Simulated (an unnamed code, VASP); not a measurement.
# Two plane-wave programs on Cr2CdS4

```
Cr Cd S
1.0
     0.00000    5.10870    5.10870
     5.10870    0.00000    5.10870
     5.10870    5.10870    0.00000
Cr Cd S
4 2 8
Direct
  0.62500 0.62500 0.62500
  0.12500 0.62500 0.62500
  0.62500 0.62500 0.12500
  0.62500 0.12500 0.62500
  0.00000 0.00000 0.00000
  0.25000 0.25000 0.25000
  0.38930 0.38930 0.38930
  0.41790 0.86070 0.86070
  0.38930 0.38930 0.83210
  0.86070 0.41790 0.86070
  0.83210 0.38930 0.38930
  0.86070 0.86070 0.86070
  0.38930 0.83210 0.38930
  0.86070 0.86070 0.41790
```

Alike in both runs: task single point; functional r2SCAN; k mesh 5 × 5 × 5; occupations fermi-dirac, width 0.05 eV; no spin polarisation.

```csv
,VASP,unnamed code
version,VASP 6.6.1,unnamed code
potentials or method,"VASP PAW PBE potentials, release 64 (Cr_pv, Cd, S), cutoff 520 eV",PAW plane waves
valence electrons in the cell,120,144
```

```tsv
	VASP	unnamed code	unnamed code less VASP
pressure (GPa)	-4.8	-4.9	-0.08
rms of the force components (eV/Å)	0.250	0.228	-0.0218
```

VASP's potentials were made for PBE, not for r2SCAN. Atom by atom the forces differ by 0.022 eV/Å (rms over components). VASP's potentials hold 120 valence electrons a cell and the unnamed code's 144, so a difference there can come from the potentials and not from the codes.

How long it took:

|  | VASP | unnamed code |
| --- | --- | --- |
| wall time | not given | 18 s |
| run on | 1 core | 4 threads |
| processor | Intel Xeon Platinum 8259CL (Skylake/Cascade Lake) | Intel Xeon Platinum 8259CL (Skylake/Cascade Lake) |
| launch command | `mpirun -np 1 vasp_std > vasp.out` | `dft run input.yaml --threads 4 --pin off --max-ram 10240MiB --backend cpu --events-out ev --progress --plain --runs-dir out` |

Each run was timed once on a host shared with other jobs, which can slow it. A time includes anything else that the run computed. The unnamed code was a development build. These times show the scale of the cost.
